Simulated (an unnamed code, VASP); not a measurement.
# CrAgSe2 in two plane-wave programs, part 2 of 2

Wanted: the spread between two codes on one cell, functional and k mesh. The cell is taken from a series of VASP runs on this material, whose earlier steps may have relaxed, scaled or displaced it; both programs get it as it stands.

VASP 6.6.1 and the unnamed code.

So far: The structure; VASP: relaxation of cell and atoms, PBEsol, DFT+U.

## 3. The unnamed code: relaxation of cell and atoms, PBEsol, DFT+U

Level of this step: the unnamed code beside VASP: Kohn-Sham DFT, plane waves, PBEsol, DFT+U (unnamed code).

The unnamed code runs on its default PAW (the set named soft_2) files.

The same cell, functional, mesh and smearing now go to the unnamed code, which takes its cutoff from its data sets.

Input file input.yaml:

```yaml
crystal:
  lattice:
    - [1.8686233031, 1.0788501671, 6.9279375746]
    - [-1.8686233031, 1.0788501671, 6.9279375746]
    - [0.0, -2.1577003342, 6.9279375746]
  atoms:
    - { symbol: Ag, position: [0.8553566277, 0.8553566277, 0.8553566277] }
    - { symbol: Se, position: [0.2687195673, 0.2687195673, 0.2687195673] }
    - { symbol: Se, position: [0.7346673819, 0.7346673819, 0.7346673819] }
    - { symbol: Cr, position: [0.004256423, 0.004256423, 0.004256423], spin: 3.0 }
hamiltonian:
  xc: pbesol
  pseudopotentials: { kind: paw }
  hubbard:
    sites:
      - { species: Ag, l: d, u_eff: 5.0 }
      - { species: Cr, l: d, u_eff: 3.7 }
magnetization:
  spin_polarized: true
kpoints:
  mp_grid: { grid: [10, 10, 10] }
scf:
  occupations: { method: gaussian, width: 0.03 }
relax:
  f_tol: 0.01
  max_steps: 60
  cell: { stress_tol: 0.05 }
output:
  forces: true
  stress: true
```

Started as:

```bash
$ dft run input.yaml --threads 4 --pin off --max-ram 9216MiB --backend cpu --events-out ev --progress --plain --runs-dir out
```

Numbers of over 12 decimals in the logs are rounded to 6 here.

Output:

```text
basis.fft_grid_basis auto: the FFT boxes are laid along the combinations [[1, 0, -1], [0, 1, -1], [0, 0, 1]] of the cell's own vectors, 3.737, 3.737 and 7.256 Å long. The dense box has 25×25×50 points. Along the cell's own vectors, as sized, it would have 50×50×50, 4.00 times as many. Of the 6 symmetry operations that the crystal satisfies within crystal.symmetry.tolerance (time reversal apart; of a slab, those that  [...]
Ag: projections on atomic orbitals take those of the free atom [Ar 3d10] 4s2 4p6 4d10 5s1, of charge +0.00 (hamiltonian.pseudopotentials.projection_atoms); the dataset's partial waves leave at most 1.2e-5 of an orbital's norm unspanned inside its sphere
Se: projections on atomic orbitals take those of the free atom [Ar] 3d10 4s2 4p4, of charge +0.00 (hamiltonian.pseudopotentials.projection_atoms); the dataset's partial waves leave at most 2.3e-6 of an orbital's norm unspanned inside its sphere
Cr: projections on atomic orbitals take those of the free atom [Ne] 3s2 3p6 3d5 4s1, of charge +0.00 (hamiltonian.pseudopotentials.projection_atoms); the dataset's partial waves leave at most 7.0e-7 of an orbital's norm unspanned inside its sphere
Engine: dft, aarch64-unknown-linux-gnu
Pseudopotentials: kind: paw
Pseudopotential: Ag, paw, valence charge 19, recommended cutoff 420 eV (normal), Ag.paw
Pseudopotential: Se, paw, valence charge 16, recommended cutoff 420 eV (normal), Se.paw
Pseudopotential: Cr, paw, valence charge 14, recommended cutoff 420 eV (normal), Cr.paw
Functional definition: PBEsol
  exchange = pbesol_x
  correlation = pbesol_c
Crystal: 4 atoms, lattice volume = 83.799 Å³
Basis set: ecut = 420 eV, 1655 PW (Γ), FFT grids on a1−a3, a2−a3, a3, exchange–correlation on 50×50×100 points (8 copies of the dense FFT grid, shifted against one another)
Bands: 41, of which v1, the nominal top of the filled ones, is band 33 counted from 1 (32 counted from 0)
Symmetry: 6 space group operations
Space group: R3m (ITA 160), of the structure as read, at distance tolerance 4.4e-5 Å
Magnetic group: BNS 160.65 (UNI 1295), of the structure as read, at distance tolerance 4.4e-5 Å
k-points: 116 of 1000 (time reversal used)
Non-local potential: Ag, projectors of the file, l = 0: 3, l = 1: 2, l = 2: 2, l = 3: 1
Non-local potential: Se, projectors of the file, l = 0: 2, l = 1: 2, l = 2: 3, l = 3: 1
Non-local potential: Cr, projectors of the file, l = 0: 3, l = 1: 2, l = 2: 3, l = 3: 1
PAW form: soft (Blöchl's): semilocal exchange-correlation on the pseudo side does not see the compensation charge
PAW frozen core: Ag, regenerated for the run's functional, and the local potential with it (the file was generated under x = pbe(κ = 0.804, μ = 0.219515), c = pbe(β = 0.066725))
PAW frozen core: Se, regenerated for the run's functional, and the local potential with it (the file was generated under x = pbe(κ = 0.804, μ = 0.219515), c = pbe(β = 0.066725))
PAW frozen core: Cr, regenerated for the run's functional, and the local potential with it (the file was generated under x = pbe(κ = 0.804, μ = 0.219515), c = pbe(β = 0.066725))
PAW one-centre angular grid: Ag, 590 points (default); XC on 64 Gauss nodes
PAW one-centre angular grid: Se, 590 points (default); XC on 64 Gauss nodes
PAW one-centre angular grid: Cr, 590 points (default); XC on 64 Gauss nodes
Initial density: superposition of atomic densities (chi_scale 0.1, normalization cell, long waves kept (reshape's long-wave potential 0.11 eV rms))
Starting moments: Σ|m| = 3 μB on 1 of 4 sites
Initial wavefunctions: pseudopotential atomic-orbital guess
Functional: x = pbesol(κ = 0.804, μ = 0.123457), c = pbesol(β = 0.046)
SCF iter   1: F=—  HF=-21718.872366 eV  |F-HF|=—  |Δ(HF+E_count)|=         —  Δρ=6.70e-2 (↑6.70e-2 ↓2.28e-2)  dr2=7.10e0  dr2_m=1.24e0  M=3.123 μB ∫|m|=4.270 μB  β_m=1.00  ethr=3.10e-3  ⟨swp⟩=5.5  Hψ=32307  notcnv=0
preconditioner: auto → Kerker (q_TF=auto, 2.615 Å⁻¹)  [metal: Δε(μ)=0.007 eV  Ē_g=9.432 eV  σ=0.030 eV  W_gap=0.12  n_scr=28 (ndim 8)  ℏωp=21.8 eV  f_vac=0.052  D(μ)=1.50/eV (n_scr^D=2)]
spin=Collinear: Kerker preconditioning applied to the charge; magnetization (m = ρ↑ − ρ↓) channel mixes plain (no charge-response kernel on spin).
SCF iter   2: F=—  HF=-21718.574239 eV  |F-HF|=—  |Δ(HF+E_count)|=   2.98e-1  Δρ=1.50e-2 (↑1.50e-2 ↓1.18e-2)  dr2=1.77e0  dr2_m=1.21e-2  M=3.000 μB ∫|m|=4.357 μB  β_m=1.00  ethr=3.10e-3  ⟨swp⟩=2.1  Hψ=13322  notcnv=0  defer=619
SCF iter   3: F=—  HF=-21718.634323 eV  |F-HF|=—  |Δ(HF+E_count)|=   6.01e-2  Δρ=1.07e-2 (↑1.07e-2 ↓8.88e-3)  dr2=9.49e-1  dr2_m=2.34e-3  M=3.000 μB ∫|m|=4.368 μB  β_m=1.00  ethr=2.72e-3  ⟨swp⟩=2.0  Hψ=10240  notcnv=0  defer=619
SCF iter   4: F=—  HF=-21718.565147 eV  |F-HF|=—  |Δ(HF+E_count)|=   6.92e-2  Δρ=3.30e-3 (↑3.30e-3 ↓3.14e-3)  dr2=8.32e-2  dr2_m=1.14e-3  M=3.000 μB ∫|m|=4.369 μB  β_m=1.00  ethr=1.46e-3  ⟨swp⟩=2.2  Hψ=12954  notcnv=0  defer=626
SCF iter   5: F=—  HF=-21718.616592 eV  |F-HF|=—  |Δ(HF+E_count)|=   5.14e-2  Δρ=3.42e-3 (↑3.42e-3 ↓2.63e-3)  dr2=5.70e-2  dr2_m=5.73e-4  M=3.000 μB ∫|m|=4.339 μB  β_m=0.30  ethr=1.28e-4  ⟨swp⟩=2.1  Hψ=11812  notcnv=0  defer=613
[...]
SCF iter   3: F=—  HF=-21718.657937 eV  |F-HF|=—  |Δ(HF+E_count)|=   1.08e-1  Δρ=1.07e-2 (↑1.07e-2 ↓8.78e-3)  dr2=9.29e-1  dr2_m=2.71e-3  M=3.000 μB ∫|m|=4.433 μB  β_m=1.00  ethr=2.53e-3  ⟨swp⟩=2.0  Hψ=10280  notcnv=0  defer=598
[...]
SCF iter  13: F=—  HF=-21718.690330 eV  |F-HF|=—  |Δ(HF+E_count)|=   7.54e-4  Δρ=6.05e-4 (↑6.05e-4 ↓5.30e-4)  dr2=1.41e-5  dr2_m=2.50e-4  M=3.000 μB ∫|m|=4.298 μB  β_m=0.30  ethr=5.92e-8  ⟨swp⟩=2.0  Hψ=16571  notcnv=0  defer=609
SCF iter  14: F=—  HF=-21718.690818 eV  |F-HF|=—  |Δ(HF+E_count)|=   4.87e-4  Δρ=5.59e-4 (↑3.14e-4 ↓5.59e-4)  dr2=8.69e-5  dr2_m=1.45e-4  M=3.000 μB ∫|m|=4.294 μB  β_m=0.30  ethr=2.17e-8  ⟨swp⟩=2.2  Hψ=16275  notcnv=0  defer=609
SCF iter  15: F=—  HF=-21718.691119 eV  |F-HF|=—  |Δ(HF+E_count)|=   3.02e-4  Δρ=5.99e-4 (↑5.99e-4 ↓4.04e-4)  dr2=4.57e-5  dr2_m=1.96e-4  M=3.000 μB ∫|m|=4.284 μB  β_m=0.30  ethr=2.17e-8  ⟨swp⟩=2.0  Hψ=15930  notcnv=0  defer=609
Mixer restart at iter 15: flushing history
spin-set hold released at iteration 15 (site moments' squared step at or under half its running peak, from the soft ceiling on): the magnetisation degrees of freedom join the quasi-Newton model from the next iteration; the mixer history was flushed
SCF iter  16: F=—  HF=-21718.691359 eV  |F-HF|=—  |Δ(HF+E_count)|=   2.40e-4  Δρ=5.67e-4 (↑5.67e-4 ↓3.45e-4)  dr2=6.70e-5  dr2_m=1.62e-4  M=3.000 μB ∫|m|=4.278 μB  β_m=0.36  ethr=2.17e-8  ⟨swp⟩=2.0  Hψ=12957  notcnv=0  defer=609
SCF iter  17: F=—  HF=-21718.691811 eV  |F-HF|=—  |Δ(HF+E_count)|=   4.53e-4  Δρ=2.10e-4 (↑1.88e-4 ↓2.10e-4)  dr2=6.45e-6  dr2_m=2.85e-5  M=3.000 μB ∫|m|=4.261 μB  β_m=0.58  ethr=2.17e-8  ⟨swp⟩=2.8  Hψ=17177  notcnv=0  defer=609
SCF iter  18: F=—  HF=-21718.691899 eV  |F-HF|=—  |Δ(HF+E_count)|=   8.80e-5  Δρ=1.35e-4 (↑1.35e-4 ↓6.43e-5)  dr2=1.34e-5  dr2_m=7.34e-6  M=3.000 μB ∫|m|=4.248 μB  β_m=0.65  ethr=9.93e-9  ⟨swp⟩=2.3  Hψ=16420  notcnv=0  defer=609
SCF iter  19: F=—  HF=-21718.691907 eV  |F-HF|=—  |Δ(HF+E_count)|=   7.98e-6  Δρ=4.09e-5 (↑4.09e-5 ↓3.40e-5)  dr2=5.06e-6  dr2_m=4.76e-8  M=3.000 μB ∫|m|=4.245 μB  β_m=0.82  ethr=9.93e-9  ⟨swp⟩=2.0  Hψ=16232  notcnv=0  defer=609
SCF iter  20: F=—  HF=-21718.691907 eV  |F-HF|=—  |Δ(HF+E_count)|=   1.03e-7  Δρ=1.57e-5 (↑1.57e-5 ↓1.19e-5)  dr2=7.93e-7  dr2_m=6.63e-9  M=3.000 μB ∫|m|=4.245 μB  β_m=0.89  ethr=7.79e-9  ⟨swp⟩=1.5  Hψ=9563  notcnv=0  defer=609
iter 21 met the thresholds in force, and the SCF goes on: an eigenvalue changes by 1.15 meV, over its tolerance of 0.50 meV (output.eigenvalues, Limitations)
SCF iter  21: F=-21718.691907 eV  HF=-21718.691907 eV  |F-HF|=4.47e-8  |Δ(HF+E_count)|=   9.22e-8  Δρ=4.53e-6 (↑4.53e-6 ↓1.68e-6)  dr2=6.30e-8  dr2_m=2.48e-9  M=3.000 μB ∫|m|=4.245 μB  β_m=0.94  ethr=1.54e-10  ⟨swp⟩=1.0  Hψ=20352  notcnv=0
SCF iter  22: F=-21718.691907 eV  HF=-21718.691907 eV  |F-HF|=1.28e-8  |Δ(HF+E_count)|=   3.42e-9  Δρ=1.29e-6 (↑1.29e-6 ↓8.48e-7)  dr2=1.65e-8  dr2_m=1.49e-10  M=3.000 μB ∫|m|=4.245 μB  ethr=9.69e-11  ⟨swp⟩=1.0  Hψ=22883  notcnv=0
SCF 1 converged in 22 iterations: F = -21718.691907 eV  dr2 = 1.65e-8
a single-point calculation of the run's input, under the relaxation's own `scf.mixing.negative_modes` where the relaxation goes by `scf.lower_state_search: light` itself or types `scf.max_iter`, was made at the relaxed geometry, from the atoms, in 22 SCF iterations in all. It converged +0.0 meV from the relaxation's final energy, with moments (-0.03, -0.18, -0.23, 3.21 Bohr magnetons, atom by atom), which does not count as lower, and the relaxation's result stands. No further magnetic order was relaxed to its end, and one can end lower (see `relax.adjacent_minimum`).
SCF converged after 8 iterations
Magnetization: 3.0000 μB (34.0000 up, 31.0000 down)
Absolute magnetization: 4.2174 μB (∫|ρ↑−ρ↓|, with the PAW one-centre terms)
Spin contamination: 0.3270 ħ² per cell (⟨S²⟩ above its minimum at these occupations)
Per-site moments (μB) at R_I (Å): [(-0.025237, 1.046085), (-0.179336, 1.068653), (-0.230615, 1.044646), (3.208974, 1.044646)]
Free energy (F): -21718.691907 eV
Harris-Foulkes:  -21718.691907 eV  (|F-HF|=0.00e0)
Internal energy: -21718.691837 eV  (E = F + TS)
E sigma→0 (E₀):  -21718.691872 eV
Entropy (-TS):   -0.000070 eV (-0.018 meV/atom)
Fermi energy:    10.233666 eV
--- Per-component energies (eV) ---
  E_band       = -1338.809576
  E_kinetic    = 1107.733639
  E_local      = -9384.691749  (includes V_loc(G=0)·N_el)
  E_nonlocal   = -1015.587014
  E_hartree    = 4405.229188
  E_xc         = -526.629782
  E_vxc        = -605.001210  (∫ρ·V_xc dr)
  E_hubbard    = 2.041662  (on-site DFT+U / exact-exchange correction)
  E_vhub       = -29.488664  (the Hubbard potential's part of the band-sum identity)
  E_paw        = -8743.197500  (= ΣΔE_a)
  E_vpaw       = -222.232558  (= ΣTr[D̂ρ^β])
  E_aug_tail   = -0.000588  (compensation charges beyond the density's cutoff)
  E_ewald      = -7566.089332
  E_core_change = 2.499639  (= ΣΔE_core)
  E_smearing   = -0.000070  (= −TS)
  E_closure    = -0.000000  (closes the sum)
  Σ components = -21718.691907   (vs F -21718.691907, Δ=0.00e0)
--- Forces (eV/Å), atoms counted from 1 ---
  atom   1  Ag     0.00000000    -0.00000000     0.00293443
  atom   2  Se    -0.00000000     0.00000000     0.00179867
  atom   3  Se     0.00000000     0.00000000    -0.00431632
  atom   4  Cr     0.00000000    -0.00000000    -0.00041667
  max |Σ_I F_I| component: 1.01e-7 eV/Å
--- Stress (GPa, compression-positive) ---
       -0.007939       0.000000       0.000000
        0.000000      -0.007939       0.000000
        0.000000       0.000000       0.023180
  P = ⅓ Tr σ = 0.0024 GPa (0.024 kbar)
--- Relaxed structure (4 steps of the walk, 4 accepted, 1 SCFs on fresh bases) ---
  F+E_penalty+E_count = -21718.69190718 eV   max|allowed force component| = 4.316e-3 eV/Å   (the final SCF, on the basis selected at the relaxed cell)
  cell:  # Å, volume = 85.1532 Å³
    - [1.879534, 1.085149, 6.958411]
    - [-1.879534, 1.085149, 6.958411]
    - [0, -2.170299, 6.958411]
  atoms:
    - { symbol: Ag, position: [0.855063, 0.855063, 0.855063] }
    - { symbol: Se, position: [0.269960, 0.269960, 0.269960] }
    - { symbol: Se, position: [0.733581, 0.733581, 0.733581] }
    - { symbol: Cr, position: [0.00439625, 0.00439625, 0.00439625] }
```

Run time: 2.8 min. Hardware: 4 threads of Arm Neoverse V1, shared host; peak memory 1.2 GiB.

## 4. Side by side

Known differences besides the potentials themselves: U acts on the PAW sphere in VASP and on atomic orbitals in the unnamed code, so only states and trends compare; both relaxations stop at a tolerance, which leaves soft axes loose, and VASP keeps its plane-wave basis; the data sets hold 65 valence electrons in the unnamed code (default PAW (the set named soft_2) files) and 35 in VASP; the cutoff is 420 eV in the unnamed code and 450 eV in VASP; the unnamed code makes its cores anew for this functional, VASP keeps those of its PBE data sets; the unnamed code adds a Pulay correction to the stress that steers its cell, VASP none; site moments are counted in spheres of each program's own size. Total energies have different zeros and are not compared.

The two programs side by side:

```
                                         quantity  unnamed  VASP  difference
                                      volume (Å³)   85.15  83.83     +1.58 %
edge a after relaxation, in the typed setting (Å)   7.289  7.253     +0.50 %
                                total moment (μB)    3.00   3.00        0.00
                               moment on Cr4 (μB)    3.21   3.29       -0.08
                               moment on Se3 (μB)   -0.23  -0.19       -0.04
                               moment on Se2 (μB)   -0.18  -0.14       -0.04
```

The walks stopped with 0.00 GPa left in the unnamed code and 0.01 GPa in VASP; each walk ends within a tolerance, so the volume difference is uncertain by about these residues over the bulk modulus, most in soft cells.

## 5. Summary of results

* difference in volume (relaxation of cell and atoms, PBEsol, DFT+U): 1.6 %

The difference in volume is 1.6 % (relaxation of cell and atoms, PBEsol, DFT+U). How closely two codes agree says nothing of how well the functional describes the real material.

[Lines on the potential files, build, host, timing and source positions are cut from VASP's logs without a mark.]

[Logs are printed without paths, hosts, clocks, repeated set-up lines and the standing remarks that a program may print on its own settings, such as how far it seeks lower states.]

[Hosts, paths, dates, database ids (printed as entryN), source tags and the programs' standing remarks are cut or masked in the printed files.]
